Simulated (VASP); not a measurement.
# PrB6 (Pm-3m) in VASP: further runs

PrB6 is run at these levels: BLYP+D3(BJ); tasks: single point, relaxation of cell and atoms.

All numbers are computed with VASP 6.6.1; they aren't measurements. Logs are shortened: lines on timing, memory, paths and dates and some standing lists are left out, and cuts for length are marked.

## 1. The cell of the first run

The structure is cubic, space group Pm-3m (No. 221). The conventional cell has a = 4.103 Å, b = 4.103 Å, c = 4.103 Å, α = 90.00°, β = 90.00°, γ = 90.00°. Within 4.2 Å of Pr (site symmetry m-3m) lie 24 B at 3.01 Å and 6 Pr at 4.10 Å. Within 2.2 Å of B (site symmetry 4mm) lie 5 B at 1.64 to 1.74 Å.

## 2. Single point, BLYP+D3(BJ), collinear spin, ferromagnetic start

The input, INCAR:

```
PREC     = Accurate       # precision mode
ENCUT    = 520            # plane-wave cutoff, eV
EDIFF    = 1E-6           # SCF threshold, eV
ISMEAR   = 0              # smearing method
SIGMA    = 0.1            # smearing width, eV
LREAL    = F              # projectors in reciprocal space
LASPH    = T              # aspherical terms in the spheres
NELM     = 150            # most SCF steps
ALGO     = Normal         # electronic algorithm
ISIF     = 2              # what is computed and relaxed
LWAVE    = F              # write WAVECAR
LCHARG   = F              # write CHGCAR
ISPIN    = 2              # spin polarisation
MAGMOM   = 2 0 0 0 0 0 0  # initial moments
LORBIT   = 11             # projections on sites
LMAXMIX  = 6              # l up to which the mixer works
GGA      = B5             # functional
ALDAX    = 1.0          
AGGAX    = 1.0          
AGGAC    = 1.0          
ALDAC    = 0.0          
IVDW     = 12             # dispersion correction
VDW_S6   = 1.0          
VDW_S8   = 2.6996       
VDW_A1   = 0.4298       
VDW_A2   = 4.2359       
NBANDS   = 28             # bands
```

The input, KPOINTS:

```
regular mesh
0
Gamma
  8 8 8
```

The input, POSCAR:

```
PrB6
1.0
    4.1025424928      0.0000000000      0.0000000000
    0.0000000000      4.1025424928      0.0000000000
    0.0000000000      0.0000000000      4.1025424928
Pr B
1 6
Direct
    0.0000000000      0.0000000000      0.0000000000
    0.8006696185      0.5000000000      0.5000000000
    0.1993303815      0.5000000000      0.5000000000
    0.5000000000      0.5000000000      0.8006696185
    0.5000000000      0.5000000000      0.1993303815
    0.5000000000      0.1993303815      0.5000000000
    0.5000000000      0.8006696185      0.5000000000
```

Potentials or basis: VASP PAW PBE potentials, release 64 (Pr, B).

Command:

```console
cat potpaw_PBE.64/Pr/POTCAR potpaw_PBE.64/B/POTCAR > POTCAR
mpirun -np 1 vasp_std > vasp.out
```

OUTCAR:

```text
PREC = Accurate
   ENCUT = 520
   EDIFF = 1E-6
   ISMEAR = 0
   LREAL = F
   LASPH = T
   NELM = 150
   ISIF = 2
   ISPIN = 2
   LORBIT = 11
   GGA = B5
   IVDW = 12
 IVDW          = 12

 ion  position               nearest neighbor table
   1  0.000  0.000  0.000-
   2  0.801  0.500  0.500-   3 1.64   4 1.74   5 1.74   6 1.74   7 1.74
   3  0.199  0.500  0.500-   2 1.64   4 1.74   5 1.74   6 1.74   7 1.74
   4  0.500  0.500  0.801-   5 1.64   3 1.74   2 1.74   6 1.74   7 1.74
   5  0.500  0.500  0.199-   4 1.64   3 1.74   2 1.74   6 1.74   7 1.74
   6  0.500  0.199  0.500-   7 1.64   3 1.74   4 1.74   5 1.74   2 1.74
   7  0.500  0.801  0.500-   6 1.64   3 1.74   4 1.74   5 1.74   2 1.74

  LATTYP: Found a simple cubic cell.
 ALAT       =     4.1025424928

  Lattice vectors:

 A1 = (   4.1025424928,   0.0000000000,   0.0000000000)
 A2 = (   0.0000000000,   4.1025424928,   0.0000000000)
 A3 = (   0.0000000000,   0.0000000000,   4.1025424928)

Analysis of symmetry for initial positions (statically):
=====================================================================
 Subroutine PRICEL returns:
 Original cell was already a primitive cell.

 Routine SETGRP: Setting up the symmetry group for a
 simple cubic supercell.

 Subroutine GETGRP returns: Found 48 space group operations
 (whereof 48 operations were pure point group operations)
 out of a pool of 48 trial point group operations.

The static configuration has the point symmetry O_h .

Analysis of symmetry for dynamics (positions and initial velocities):
=====================================================================
 Subroutine PRICEL returns:
 Original cell was already a primitive cell.

 Routine SETGRP: Setting up the symmetry group for a
 simple cubic supercell.

 Subroutine GETGRP returns: Found 48 space group operations
 (whereof 48 operations were pure point group operations)
 out of a pool of 48 trial point group operations.

The dynamic configuration has the point symmetry O_h .

Analysis of structural, dynamic, and magnetic symmetry:
=====================================================================
 Subroutine PRICEL returns:
 Original cell was already a primitive cell.

 Routine SETGRP: Setting up the symmetry group for a
 simple cubic supercell.

 Subroutine GETGRP returns: Found 48 space group operations
 (whereof 48 operations were pure point group operations)
 out of a pool of 48 trial point group operations.

The overall configuration has the point symmetry O_h .

 Subroutine INISYM returns: Found 48 space group operations
 (whereof 48 operations are pure point group operations),
 and found     1 'primitive' translations

----------------------------------------------------------------------------------------

                                     Primitive cell

  volume of cell :      69.0493

  direct lattice vectors                    reciprocal lattice vectors
     4.102542493  0.000000000  0.000000000     0.243751284  0.000000000  0.000000000
     0.000000000  4.102542493  0.000000000     0.000000000  0.243751284  0.000000000
     0.000000000  0.000000000  4.102542493     0.000000000  0.000000000  0.243751284

  length of vectors
     4.102542493  4.102542493  4.102542493     0.243751284  0.243751284  0.243751284

  position of ions in fractional coordinates (direct lattice)
     0.000000000  0.000000000  0.000000000
     0.800669619  0.500000000  0.500000000
     0.199330381  0.500000000  0.500000000
     0.500000000  0.500000000  0.800669619
     0.500000000  0.500000000  0.199330381
     0.500000000  0.199330381  0.500000000
     0.500000000  0.800669619  0.500000000

  ion indices of the primitive-cell ions
   primitive index   ion index
                 1           1
                 2           2
                 3           3
                 4           4
                 5           5
                 6           6
                 7           7

[... 57 lines left out ...]
   dimension x,y,z NGXF=    64 NGYF=   64 NGZF=   64
   ions per type =               1   6
   NGX,Y,Z   is equivalent  to a cutoff of  12.97, 12.97, 12.97 a.u.
   NGXF,Y,Z  is equivalent  to a cutoff of  25.93, 25.93, 25.93 a.u.
 SYSTEM =  unknown system
   PREC   = accura    normal or accurate (medium, high low for compatibility)
   ISTART =      0    job   : 0-new  1-cont  2-samecut
   ICHARG =      2    charge: 1-file 2-atom 10-const
   ISPIN  =      2    spin polarized calculation?
   LNONCOLLINEAR =      F non collinear calculations
   LSORBIT =      F    spin-orbit coupling
   LASPH  =      T    aspherical Exc in radial PAW
   ENCUT  =  520.0 eV  38.22 Ry    6.18 a.u.   7.63  7.63  7.63*2*pi/ulx,y,z
   NELM   =    150;   NELMIN=  2; NELMDL= -5     # of ELM steps
   EDIFF  = 0.1E-05   stopping-criterion for ELM
   LREAL  =      F    real-space projection
   EDIFFG = 0.1E-04   stopping-criterion for IOM
   NSW    =      0    number of steps for IOM
   IBRION =     -1    ionic relax: 0-MD 1-quasi-New 2-CG
   NFREE  =      0    steps in history (QN), initial steepest desc. (CG)
   ISIF   =      2    stress and relaxation
   ISYM   =      2    0-nonsym 1-usesym 2-fastsym
   POTIM  = 0.5000    time-step for ionic-motion
   TEBEG  =    0.0;   TEEND  =   0.0 temperature during run
   PSTRESS=    0.0 pullay stress
   NELECT =      31.0000    total number of electrons
   NUPDOWN=      -1.0000    fix difference up-down
   EMIN   =  10.00;   EMAX   =-10.00  energy-range for DOS
   EFERMI =   0.00;   METHOD = LEGACY
   ISMEAR =     0;   SIGMA  =   0.10  broadening in eV -4-tet -1-fermi 0-gaus
   EFERMI_NEDOS =   21; number of points for ismear=-14 and -15
   IALGO  =     38    algorithm
   IMIX   =      4    mixing-type and parameters
     AMIX     =   0.40;   BMIX     =  1.00
     AMIX_MAG =   1.60;   BMIX_MAG =  1.00
  volume/ion in A,a.u.               =       9.86        66.57
  Fermi-wavevector in a.u.,A,eV,Ry     =   1.253552  2.368870 21.380090  1.571392
  Thomas-Fermi vector in A             =   2.387399
   LORBIT       =     11    0 simple, 1 ext, 2 COOP (PROOUT), +10 PAW based schemes
   GGA     = B5    functional components
   LHFCALC =     F    Hartree Fock is set to
   AEXX    =    0.0000 exact exchange contribution
   IVDW    =    12    specifies the selected vdW correction
   LEPSILON=     F    determine dielectric tensor
   LRPA    =     F    only Hartree local field effects (RPA)
 spin polarized calculation
 Gauss-broadening in eV      SIGMA  =   0.10
  energy-cutoff  :      520.00
  volume of cell :       69.05
 maximum number of plane-waves:      1877
 NGX is ok and might be reduce to    32
   NGX = 15   NGY = 15   NGZ = 15

 number of electron      31.0000000 magnetization       0.0003372

 number of electron      31.0000000 magnetization      -0.0002646

 Free energy of the ion-electron system (eV)
  ---------------------------------------------------
  ext. energy  EPLUGINS =         0.00000000
  ---------------------------------------------------
  free energy    TOTEN  =       -43.97535619 eV

  energy without entropy =      -43.89589451  energy(sigma->0) =      -43.93562535

 E-fermi :   7.9554     XC(G=0): -10.8464

 val. band max:        7.9465026057   @ k =   0.2500   0.2500   0.1250
 cond. band min:       7.9601950801   @ k =   0.5000   0.1250   0.0000
 fundamental gap:      0.0136924744
 Fermi energy:         7.9553511328

 spin component 1

 k-point     1 :       0.0000    0.0000    0.0000
  band No.  band energies     occupation
      1     -28.0419      1.00000
      2     -10.1805      1.00000
      3     -10.1805      1.00000
      4     -10.1805      1.00000
      5      -7.4805      1.00000
      6       0.1413      1.00000
[... 709 lines left out ...]
     26      12.2500      0.00000
     27      13.2292      0.00000

 [... further k-points ...]

 spin component 2

 k-point     1 :       0.0000    0.0000    0.0000
  band No.  band energies     occupation
      1     -28.0420      1.00000
      2     -10.1806      1.00000
      3     -10.1806      1.00000
      4     -10.1806      1.00000
      5      -7.4805      1.00000
      6       0.1413      1.00000
[... 709 lines left out ...]
     26      12.2499      0.00000
     27      13.2291      0.00000

 [... further k-points ...]

 [bands above 27 left out]

------------------------ aborting loop because EDIFF is reached ----------------------------------------

 Edisp (eV)   -4.02159

 E8    (eV) :    -2.8846

  FORCE on cell =-STRESS in cart. coord.  units (eV):
  Direction    XX          YY          ZZ          XY          YZ          ZX
  --------------------------------------------------------------------------------------
  -------------------------------------------------------------------------------------
  Total      -1.63981    -1.63981    -1.63981    -0.00000    -0.00000     0.00000
  in kB     -38.04911   -38.04911   -38.04911    -0.00000    -0.00000     0.00000
  external pressure =      -38.05 kB  Pullay stress =        0.00 kB

 VOLUME and BASIS-vectors are now :
 -----------------------------------------------------------------------------
  energy-cutoff  :      520.00
  volume of cell :       69.05
      direct lattice vectors                 reciprocal lattice vectors
     4.102542493  0.000000000  0.000000000     0.243751284  0.000000000  0.000000000
     0.000000000  4.102542493  0.000000000     0.000000000  0.243751284  0.000000000
     0.000000000  0.000000000  4.102542493     0.000000000  0.000000000  0.243751284

 POSITION                                       TOTAL-FORCE (eV/Angst)
 -----------------------------------------------------------------------------------
      0.00000      0.00000      0.00000         0.000000      0.000000     -0.000000
      3.28478      2.05127      2.05127         0.209553     -0.000000      0.000000
      0.81776      2.05127      2.05127        -0.209553      0.000000     -0.000000
      2.05127      2.05127      3.28478         0.000000      0.000000      0.209553
      2.05127      2.05127      0.81776         0.000000      0.000000     -0.209553
      2.05127      0.81776      2.05127         0.000000     -0.209553      0.000000
      2.05127      3.28478      2.05127         0.000000      0.209553     -0.000000
 -----------------------------------------------------------------------------------
    total drift:                                0.000000     -0.000000     -0.000000

  FREE ENERGIE OF THE ION-ELECTRON SYSTEM (eV)
  ---------------------------------------------------
  free  energy   TOTEN  =       -47.9969500027 eV

  energy  without entropy=      -47.9174883273  energy(sigma->0) =      -47.95721916

 total charge

# of ion       s       p       d       f       tot
--------------------------------------------------
    1        1.941   5.352   0.431   2.209   9.934
    2        0.704   1.407   0.000   0.000   2.111
    3        0.704   1.407   0.000   0.000   2.111
    4        0.704   1.407   0.000   0.000   2.111
    5        0.704   1.407   0.000   0.000   2.111
    6        0.704   1.407   0.000   0.000   2.111
    7        0.704   1.407   0.000   0.000   2.111
--------------------------------------------------
tot          6.163  13.796   0.431   2.209  22.600

 magnetization (x)

# of ion       s       p       d       f       tot
--------------------------------------------------
    1        0.000   0.000   0.000  -0.001  -0.001
    2       -0.000  -0.000   0.000   0.000  -0.000
    3       -0.000  -0.000   0.000   0.000  -0.000
    4       -0.000  -0.000   0.000   0.000  -0.000
    5       -0.000  -0.000   0.000   0.000  -0.000
    6       -0.000  -0.000   0.000   0.000  -0.000
    7       -0.000  -0.000   0.000   0.000  -0.000
--------------------------------------------------
tot          0.000  -0.000   0.000  -0.001  -0.001
```

Wall time 6 min (1 thread of Intel Xeon Platinum 8259CL at 2.50GHz (Skylake/Cascade Lake), shared host); peak memory 0.28 GiB.

Results:

```
Free energy                                           : -47.9970 eV
Pressure                                              : -3.8 GPa
Largest force                                         : 0.210 eV/Å
Net moment                                            : 0.00 μB per cell
Valence electrons inside the program's atomic spheres : Pr 9.93; B 2.11
Dispersion energy per atom                            : -0.575 eV
```

Forces on the atoms (eV/Å):
```
Pr   0.000  0.000  0.000
B    0.210  0.000  0.000
B   -0.210  0.000  0.000
B    0.000  0.000  0.210
B    0.000  0.000 -0.210
B    0.000 -0.210  0.000
B    0.000  0.210  0.000
```

Levels at points of the mesh, in eV from the Fermi level:
Spin up:
```csv
k point,band 13,band 14,band 15,band 16,band 17,band 18
"(0.00, 0.00, 0.00)",-1.57,-1.57,-0.44,-0.44,-0.44,0.12
"(0.50, 0.00, 0.00)",-3.06,-2.04,-1.36,0.02,0.15,0.15
"(0.50, 0.50, 0.00)",-2.78,-2.78,-0.06,-0.06,0.14,0.23
"(0.50, 0.50, 0.50)",-2.27,-2.27,0.01,0.07,0.07,0.07
```
Spin down:
| k point | band 12 | band 13 | band 14 | band 15 | band 16 | band 17 | band 18 | band 19 |
| --- | --- | --- | --- | --- | --- | --- | --- | --- |
| (0.00, 0.00, 0.00) | -1.57 | -1.57 | -1.57 | -0.44 | -0.44 | -0.44 | 0.12 | 0.28 |
| (0.50, 0.00, 0.00) | -3.30 | -3.06 | -2.04 | -1.36 | 0.02 | 0.15 | 0.15 | 0.27 |
| (0.50, 0.50, 0.00) | -4.18 | -2.78 | -2.78 | -0.06 | -0.06 | 0.14 | 0.23 | 0.23 |
| (0.50, 0.50, 0.50) | -2.27 | -2.27 | -2.27 | 0.01 | 0.07 | 0.07 | 0.07 | 0.13 |

Caveat: the magnetic or orbital state may not be the lowest; the cell stands under tension; the moments typed at the start vanished in this run; the PAW data sets were made with another functional, which shifts forces and pressure a little; spin-orbit coupling is left out, which moves the levels of the heavy elements; semilocal functionals describe open f shells poorly, which spoils levels, moments and volumes.

## 3. Relaxation of cell and atoms, BLYP+D3(BJ), collinear spin, ferromagnetic start

This run uses another cell than the first one, of 10.14 Å³/atom.

The input, INCAR:

```
AGGAC = 1.0 ; AGGAX = 1.0
ALDAC = 0.0 ; ALDAX = 1.0
ALGO = Normal ; EDIFF = 1E-6
EDIFFG = -0.005 ; ENCUT = 600
GGA = B5 ; IBRION = 2
ISIF = 3 ; ISMEAR = 0
ISPIN = 2 ; IVDW = 12
LASPH = True ; LCHARG = False
LMAXMIX = 6 ; LORBIT = 11
LREAL = False ; LWAVE = False
MAGMOM = 2 0 0 0 0 0 0 ; NELM = 150
NSW = 80 ; PREC = Accurate
SIGMA = 0.1 ; VDW_A1 = 0.4298
VDW_A2 = 4.2359 ; VDW_S6 = 1.0
VDW_S8 = 2.6996
```

The input, KPOINTS:

```
k-points
0
Gamma
  8 8 8
```

The input, POSCAR:

```
PrB6
1.0
    4.1408570600      0.0000000000      0.0000000000
    0.0000000000      4.1408570600      0.0000000000
    0.0000000000      0.0000000000      4.1408570600
Pr B
1 6
Direct
    0.0000000000      0.0000000000      0.0000000000
    0.7998858000      0.5000000000      0.5000000000
    0.2001142000      0.5000000000      0.5000000000
    0.5000000000      0.5000000000      0.7998858000
    0.5000000000      0.5000000000      0.2001142000
    0.5000000000      0.2001142000      0.5000000000
    0.5000000000      0.7998858000      0.5000000000
```

Potentials or basis: VASP PAW PBE potentials, release 64 (Pr, B).

Command:

```console
cat potpaw_PBE.64/Pr/POTCAR potpaw_PBE.64/B/POTCAR > POTCAR
mpirun -np 1 vasp_std > vasp.out
```

Wall time 33 min (1 thread of Intel Xeon Platinum 8259CL at 2.50GHz (Skylake/Cascade Lake), shared host); peak memory 0.34 GiB.

The run converged. Its results:

```yaml
Free_energy: -48.0247 eV
Relaxed_volume: 9.64 Å³/atom
Relaxed_cell: a = 4.071 Å, b = 4.071 Å, c = 4.071 Å, α = 90.00°, β = 90.00°, γ = 90.00°
Space_group_after_relaxing_to_0.1_Å: Pm-3m (No. 221)
Energy_gained_by_relaxing: 15.0 meV/atom
Ionic_steps: 6
Pressure_after_relaxing: 0.0 GPa
Net_moment: 0.00 μB per cell
Valence_electrons_inside_the_program's_atomic_spheres: Pr 9.94; B 2.14
Dispersion_energy_per_atom: -0.587 eV
```

The path:
```
step  energy change (eV)  largest force (eV/Å)  pressure (GPa)  volume (Å³)
   1              0.0000                0.2866           -7.84        71.00
   2             -0.0823                0.3615            3.71        66.02
   3             -0.1041                0.1327           -0.08        67.45
   4             -0.1042                0.1169           -0.40        67.56
   5             -0.1017                0.2615            0.55        67.30
   6             -0.1049                0.0018           -0.04        67.48
```

Final structure:
```xyz
7
Lattice="4.0712 0.0000 0.0000 0.0000 4.0712 0.0000 0.0000 0.0000 4.0712" Properties=species:S:1:pos:R:3 pbc="T T T"
Pr    0.0000    0.0000    0.0000
B     3.2641    2.0356    2.0356
B     0.8071    2.0356    2.0356
B     2.0356    2.0356    3.2641
B     2.0356    2.0356    0.8071
B     2.0356    0.8071    2.0356
B     2.0356    3.2641    2.0356
```

Levels at points of the mesh, in eV from the Fermi level:
Spin up:
```tsv
k point	band 12	band 13	band 14	band 15	band 16	band 17	band 18	band 19
(0.00, 0.00, 0.00)	-1.56	-1.56	-1.56	-0.47	-0.47	-0.47	0.11	0.29
(0.50, 0.00, 0.00)	-3.34	-3.11	-2.13	-1.35	0.01	0.16	0.16	0.29
(0.50, 0.50, 0.00)	-4.25	-2.82	-2.82	-0.07	-0.07	0.15	0.24	0.24
(0.50, 0.50, 0.50)	-2.28	-2.28	-2.28	0.01	0.07	0.07	0.07	0.14
```
Spin down:
```
           k point  band 12  band 13  band 14  band 15  band 16  band 17  band 18  band 19
(0.00, 0.00, 0.00)    -1.56    -1.56    -1.56    -0.47    -0.47    -0.47     0.11     0.29
(0.50, 0.00, 0.00)    -3.34    -3.11    -2.13    -1.35     0.01     0.16     0.16     0.29
(0.50, 0.50, 0.00)    -4.25    -2.82    -2.82    -0.07    -0.07     0.15     0.24     0.24
(0.50, 0.50, 0.50)    -2.28    -2.28    -2.28     0.01     0.07     0.07     0.07     0.14
```

Caveat: the magnetic or orbital state may not be the lowest; the highest band is partly filled, so the run has too few bands; the moments typed at the start vanished in this run; the PAW data sets were made with another functional, which shifts forces and pressure a little; spin-orbit coupling is left out, which moves the levels of the heavy elements; semilocal functionals describe open f shells poorly, which spoils levels, moments and volumes. The state reached can hang on the start; a lower one may exist.
